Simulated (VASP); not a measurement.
# BaIrO3 (Pm-3m) in VASP: relaxation of cell and atoms with PBEsol

Aim: the relaxation of cell and atoms of BaIrO3 with PBEsol.

Program: VASP 6.6.1. These are calculated values, not measurements. Logs are shortened: lines on timing, memory, paths and dates and some standing lists are left out, and cuts for length are marked.

**1. The cell of the first run**

The structure is cubic, space group Pm-3m (No. 221). The conventional cell has a = 4.003 Å, b = 4.003 Å, c = 4.003 Å, α = 90.00°, β = 90.00°, γ = 90.00°. Within 3.7 Å of Ba (site symmetry m-3m) lie 12 O at 2.83 Å and 8 Ir at 3.47 Å. Within 2.7 Å of Ir (site symmetry m-3m) lie 6 O at 2.00 Å. Within 2.7 Å of O (site symmetry 4/mmm) lie 2 Ir at 2.00 Å.

**2. Relaxation of cell and atoms, PBEsol**

The input, INCAR:

```
SYSTEM = BaIrO3
PREC = Accurate
ENCUT = 600
EDIFF = 1E-6
ISMEAR = 0
SIGMA = 0.1
LREAL = .False.
LASPH = .True.
NELM = 80
ALGO = Normal
ISIF = 3
LWAVE = .False.
LCHARG = .False.
GGA = PS
IBRION = 2
NSW = 100
EDIFFG = -0.005
```

The input, KPOINTS:

```
Automatic mesh
0
Gamma
  10 10 10
  0 0 0
```

The input, POSCAR:

```
BaIrO3
1.0
    4.0027666593      0.0000000000      0.0000000000
    0.0000000000      4.0027666593      0.0000000000
    0.0000000000      0.0000000000      4.0027666593
Ba Ir O
1 1 3
Direct
    0.5000000000      0.5000000000      0.5000000000
    0.0000000000      0.0000000000      0.0000000000
    0.5000000000      0.0000000000      0.0000000000
    0.0000000000      0.5000000000      0.0000000000
    0.0000000000      0.0000000000      0.5000000000
```

Potentials or basis: VASP PAW PBE potentials, release 64 (Ba_sv, Ir, O).

The run is started by

```console
cat potpaw_PBE.64/Ba_sv/POTCAR potpaw_PBE.64/Ir/POTCAR potpaw_PBE.64/O/POTCAR > POTCAR
mpirun -np 1 vasp_std > vasp.out
```

OUTCAR:

```text
SYSTEM = BaIrO3
   PREC = Accurate
   ENCUT = 600
   EDIFF = 1E-6
   ISMEAR = 0
   LREAL = .False.
   LASPH = .True.
   NELM = 80
   ISIF = 3
   GGA = PS
   IBRION = 2
   NSW = 100
   EDIFFG = -0.005

 ion  position               nearest neighbor table
   1  0.500  0.500  0.500-   3 2.83   4 2.83   5 2.83   3 2.83   4 2.83   3 2.83   5 2.83   3 2.83
                             4 2.83   5 2.83   4 2.83   5 2.83   2 3.47   2 3.47   2 3.47   2 3.47
   2  0.000  0.000  0.000-   3 2.00   4 2.00   5 2.00   5 2.00   4 2.00   3 2.00   1 3.47   1 3.47
                             1 3.47   1 3.47   1 3.47   1 3.47   1 3.47   1 3.47
   3  0.500  0.000  0.000-   2 2.00   2 2.00   1 2.83   1 2.83   1 2.83   1 2.83
   4  0.000  0.500  0.000-   2 2.00   2 2.00   1 2.83   1 2.83   1 2.83   1 2.83
   5  0.000  0.000  0.500-   2 2.00   2 2.00   1 2.83   1 2.83   1 2.83   1 2.83

  LATTYP: Found a simple cubic cell.
 ALAT       =     4.0027666593

  Lattice vectors:

 A1 = (   4.0027666593,   0.0000000000,   0.0000000000)
 A2 = (   0.0000000000,   4.0027666593,   0.0000000000)
 A3 = (   0.0000000000,   0.0000000000,   4.0027666593)

Analysis of symmetry for initial positions (statically):
=====================================================================
 Subroutine PRICEL returns:
 Original cell was already a primitive cell.

 Routine SETGRP: Setting up the symmetry group for a
 simple cubic supercell.

 Subroutine GETGRP returns: Found 48 space group operations
 (whereof 48 operations were pure point group operations)
 out of a pool of 48 trial point group operations.

The static configuration has the point symmetry O_h .

Analysis of symmetry for dynamics (positions and initial velocities):
=====================================================================
 Subroutine PRICEL returns:
 Original cell was already a primitive cell.

 Routine SETGRP: Setting up the symmetry group for a
 simple cubic supercell.

 Subroutine GETGRP returns: Found 48 space group operations
 (whereof 48 operations were pure point group operations)
 out of a pool of 48 trial point group operations.

The dynamic configuration has the point symmetry O_h .

 Subroutine INISYM returns: Found 48 space group operations
 (whereof 48 operations are pure point group operations),
 and found     1 'primitive' translations

----------------------------------------------------------------------------------------

                                     Primitive cell

  volume of cell :      64.1329

  direct lattice vectors                    reciprocal lattice vectors
     4.002766659  0.000000000  0.000000000     0.249827203  0.000000000  0.000000000
     0.000000000  4.002766659  0.000000000     0.000000000  0.249827203  0.000000000
     0.000000000  0.000000000  4.002766659     0.000000000  0.000000000  0.249827203

  length of vectors
     4.002766659  4.002766659  4.002766659     0.249827203  0.249827203  0.249827203

  position of ions in fractional coordinates (direct lattice)
     0.500000000  0.500000000  0.500000000
     0.000000000  0.000000000  0.000000000
     0.500000000  0.000000000  0.000000000
     0.000000000  0.500000000  0.000000000
     0.000000000  0.000000000  0.500000000

  ion indices of the primitive-cell ions
   primitive index   ion index
                 1           1
                 2           2
                 3           3
                 4           4
                 5           5

----------------------------------------------------------------------------------------

 KPOINTS: Automatic mesh

Automatic generation of k-mesh.
 Grid dimensions read from file:
 generate k-points for:   10   10   10

 Generating k-lattice:

  Cartesian coordinates                     Fractional coordinates (reciprocal lattice)
     0.024982720  0.000000000  0.000000000     0.100000000  0.000000000  0.000000000
     0.000000000  0.024982720  0.000000000     0.000000000  0.100000000  0.000000000
     0.000000000  0.000000000  0.024982720     0.000000000  0.000000000  0.100000000

  Length of vectors
     0.024982720  0.024982720  0.024982720

  Shift w.r.t. Gamma in fractional coordinates (k-lattice)
     0.000000000  0.000000000  0.000000000

 Subroutine IBZKPT returns following result:
 ===========================================

 Found     56 irreducible k-points:

 Following reciprocal coordinates:
            Coordinates               Weight
  0.000000  0.000000  0.000000      1.000000
  0.100000  0.000000  0.000000      6.000000
  0.200000  0.000000  0.000000      6.000000
  0.300000  0.000000  0.000000      6.000000
  0.400000  0.000000  0.000000      6.000000
  0.500000  0.000000  0.000000      3.000000
[... 16 lines left out ...]
  0.200000  0.100000  0.100000     24.000000
  0.300000  0.100000  0.100000     24.000000
 [... further k-points ...]
   k-points           NKPTS =     56   k-points in BZ     NKDIM =     56   number of bands    NBANDS=     22
   number of dos      NEDOS =    301   number of ions     NIONS =      5
   total plane-waves  NPLWV =  32768
   dimension x,y,z NGX =    32 NGY =   32 NGZ =   32
   dimension x,y,z NGXF=    64 NGYF=   64 NGZF=   64
   ions per type =               1   1   3
   NGX,Y,Z   is equivalent  to a cutoff of  13.29, 13.29, 13.29 a.u.
   NGXF,Y,Z  is equivalent  to a cutoff of  26.58, 26.58, 26.58 a.u.
 SYSTEM =  BaIrO3
   PREC   = accura    normal or accurate (medium, high low for compatibility)
   ISTART =      0    job   : 0-new  1-cont  2-samecut
   ICHARG =      2    charge: 1-file 2-atom 10-const
   ISPIN  =      1    spin polarized calculation?
   LNONCOLLINEAR =      F non collinear calculations
   LSORBIT =      F    spin-orbit coupling
   LASPH  =      T    aspherical Exc in radial PAW
   ENCUT  =  600.0 eV  44.10 Ry    6.64 a.u.   7.99  7.99  7.99*2*pi/ulx,y,z
   NELM   =     80;   NELMIN=  2; NELMDL= -5     # of ELM steps
   EDIFF  = 0.1E-05   stopping-criterion for ELM
   LREAL  =      F    real-space projection
   EDIFFG = -.5E-02   stopping-criterion for IOM
   NSW    =    100    number of steps for IOM
   IBRION =      2    ionic relax: 0-MD 1-quasi-New 2-CG
   NFREE  =      1    steps in history (QN), initial steepest desc. (CG)
   ISIF   =      3    stress and relaxation
   ISYM   =      2    0-nonsym 1-usesym 2-fastsym
   POTIM  = 0.5000    time-step for ionic-motion
   TEBEG  =    0.0;   TEEND  =   0.0 temperature during run
   PSTRESS=    0.0 pullay stress
   NELECT =      37.0000    total number of electrons
   NUPDOWN=      -1.0000    fix difference up-down
   EMIN   =  10.00;   EMAX   =-10.00  energy-range for DOS
   EFERMI =   0.00;   METHOD = LEGACY
   ISMEAR =     0;   SIGMA  =   0.10  broadening in eV -4-tet -1-fermi 0-gaus
   EFERMI_NEDOS =   21; number of points for ismear=-14 and -15
   IALGO  =     38    algorithm
   IMIX   =      4    mixing-type and parameters
     AMIX     =   0.40;   BMIX     =  1.00
     AMIX_MAG =   1.60;   BMIX_MAG =  1.00
  volume/ion in A,a.u.               =      12.83        86.56
  Fermi-wavevector in a.u.,A,eV,Ry     =   1.362851  2.575415 25.270966  1.857364
  Thomas-Fermi vector in A             =   2.489305
   LORBIT       =      0    0 simple, 1 ext, 2 COOP (PROOUT), +10 PAW based schemes
   GGA     = PS    functional components
   LHFCALC =     F    Hartree Fock is set to
   AEXX    =    0.0000 exact exchange contribution
   IVDW    =     0    specifies the selected vdW correction
   LEPSILON=     F    determine dielectric tensor
   LRPA    =     F    only Hartree local field effects (RPA)
 conjugate gradient relaxation of ions
 non-spin polarized calculation
 Gauss-broadening in eV      SIGMA  =   0.10
  energy-cutoff  :      600.00
  volume of cell :       64.13
 maximum number of plane-waves:      2184
 NGX is ok and might be reduce to    32
   NGX = 15   NGY = 15   NGZ = 15

--------------------------------------- Ionic step        1  -------------------------------------------

 number of electron      37.0000002 magnetization

 Free energy of the ion-electron system (eV)
  ---------------------------------------------------
  ext. energy  EPLUGINS =         0.00000000
  ---------------------------------------------------
  free energy    TOTEN  =       -35.25256728 eV

  energy without entropy =      -35.23006665  energy(sigma->0) =      -35.24131697

------------------------ aborting loop because EDIFF is reached ----------------------------------------

  FORCE on cell =-STRESS in cart. coord.  units (eV):
  Direction    XX          YY          ZZ          XY          YZ          ZX
  --------------------------------------------------------------------------------------
  -------------------------------------------------------------------------------------
  Total        1.1906437      1.1906437      1.1906437     -0.0000000      0.0000000     -0.0000000
  in kB       29.7448369     29.7448369     29.7448369     -0.0000000      0.0000000     -0.0000000
  external PRESSURE =      29.7448369 kB  Pullay stress =       0.0000000 kB
[... 63 lines left out ...]
  energy  without entropy=      -35.2272849776  energy(sigma->0) =      -35.23857173

--------------------------------------- Ionic step        3  -------------------------------------------

 number of electron      37.0000008 magnetization

 Free energy of the ion-electron system (eV)
  ---------------------------------------------------
  ext. energy  EPLUGINS =         0.00000000
  ---------------------------------------------------
  free energy    TOTEN  =       -35.26198783 eV

  energy without entropy =      -35.23927085  energy(sigma->0) =      -35.25062934

 E-fermi :   5.1675     XC(G=0): -11.7593

 val. band max:        5.1583117102   @ k =   0.4000   0.3000   0.2000
 cond. band min:       5.1909948725   @ k =   0.5000   0.2000   0.2000
 fundamental gap:      0.0326831623
 Fermi energy:         5.1675387673

 k-point     1 :       0.0000    0.0000    0.0000
  band No.  band energies     occupation
      1     -21.2731      2.00000
      2     -14.1400      2.00000
      3     -13.3867      2.00000
      4     -13.3867      2.00000
      5      -6.4623      2.00000
      6      -6.4623      2.00000
[... 574 lines left out ...]
      6      -6.4050      2.00000
[... 14 lines left out ...]
     21       7.3413      0.00000
     22       9.9268      0.00000

 [... further k-points ...]

------------------------ aborting loop because EDIFF is reached ----------------------------------------

  FORCE on cell =-STRESS in cart. coord.  units (eV):
  Direction    XX          YY          ZZ          XY          YZ          ZX
  --------------------------------------------------------------------------------------
  -------------------------------------------------------------------------------------
  Total       -0.0029284     -0.0029284     -0.0029284     -0.0000000     -0.0000000      0.0000000
  in kB       -0.0719965     -0.0719965     -0.0719965     -0.0000000     -0.0000000      0.0000000
  external PRESSURE =      -0.0719965 kB  Pullay stress =       0.0000000 kB
[... 20 lines left out ...]
  FREE ENERGIE OF THE ION-ELECTRON SYSTEM (eV)
  ---------------------------------------------------
  free  energy   TOTEN  =       -35.2619878295 eV

  energy  without entropy=      -35.2392708512  energy(sigma->0) =      -35.25062934

 reached required accuracy - stopping structural energy minimisation
```

Run time: 3 min. Hardware: 1 thread of Intel Xeon 8259CL, shared host; peak memory 0.27 GiB.

Results:

```
Free energy                           : -35.2620 eV
Relaxed volume                        : 13.03 Å³/atom
Relaxed cell                          : a = 4.024 Å, b = 4.024 Å, c = 4.024 Å, α = 90.00°, β = 90.00°, γ = 90.00°
Space group after relaxing (to 0.1 Å) : Pm-3m (No. 221)
Energy gained by relaxing             : 1.9 meV/atom
Ionic steps                           : 3
Pressure after relaxing               : 0.0 GPa
Band gap on the k mesh                : zero (an odd number of electrons rules out a gap without spin polarisation)
```

Step by step:
| step | energy change (eV) | largest force (eV/Å) | pressure (GPa) | volume (Å³) |
| --- | --- | --- | --- | --- |
| 1 | 0.0000 | 0.0000 | 2.97 | 64.13 |
| 2 | 0.0027 | 0.0000 | -3.17 | 66.37 |
| 3 | -0.0094 | 0.0000 | -0.01 | 65.17 |

Final structure:
```yaml
crystal:
  lattice:
    - [4.02416, 0.00000, 0.00000]
    - [0.00000, 4.02416, 0.00000]
    - [0.00000, 0.00000, 4.02416]
  atoms:
    - { symbol: Ba, position: [0.50000, 0.50000, 0.50000] }
    - { symbol: Ir, position: [0.00000, 0.00000, 0.00000] }
    - { symbol: O, position: [0.50000, 0.00000, 0.00000] }
    - { symbol: O, position: [0.00000, 0.50000, 0.00000] }
    - { symbol: O, position: [0.00000, 0.00000, 0.50000] }
```

Caveat: the PAW data sets were made with another functional, which shifts forces and pressure a little; spin-orbit coupling is left out, which moves the levels of the heavy elements; an odd number of electrons without spin polarisation forces a metal; a magnetic or distorted state may lie lower.

The gap in the log of VASP goes by the Fermi energy; the results here count the filled bands.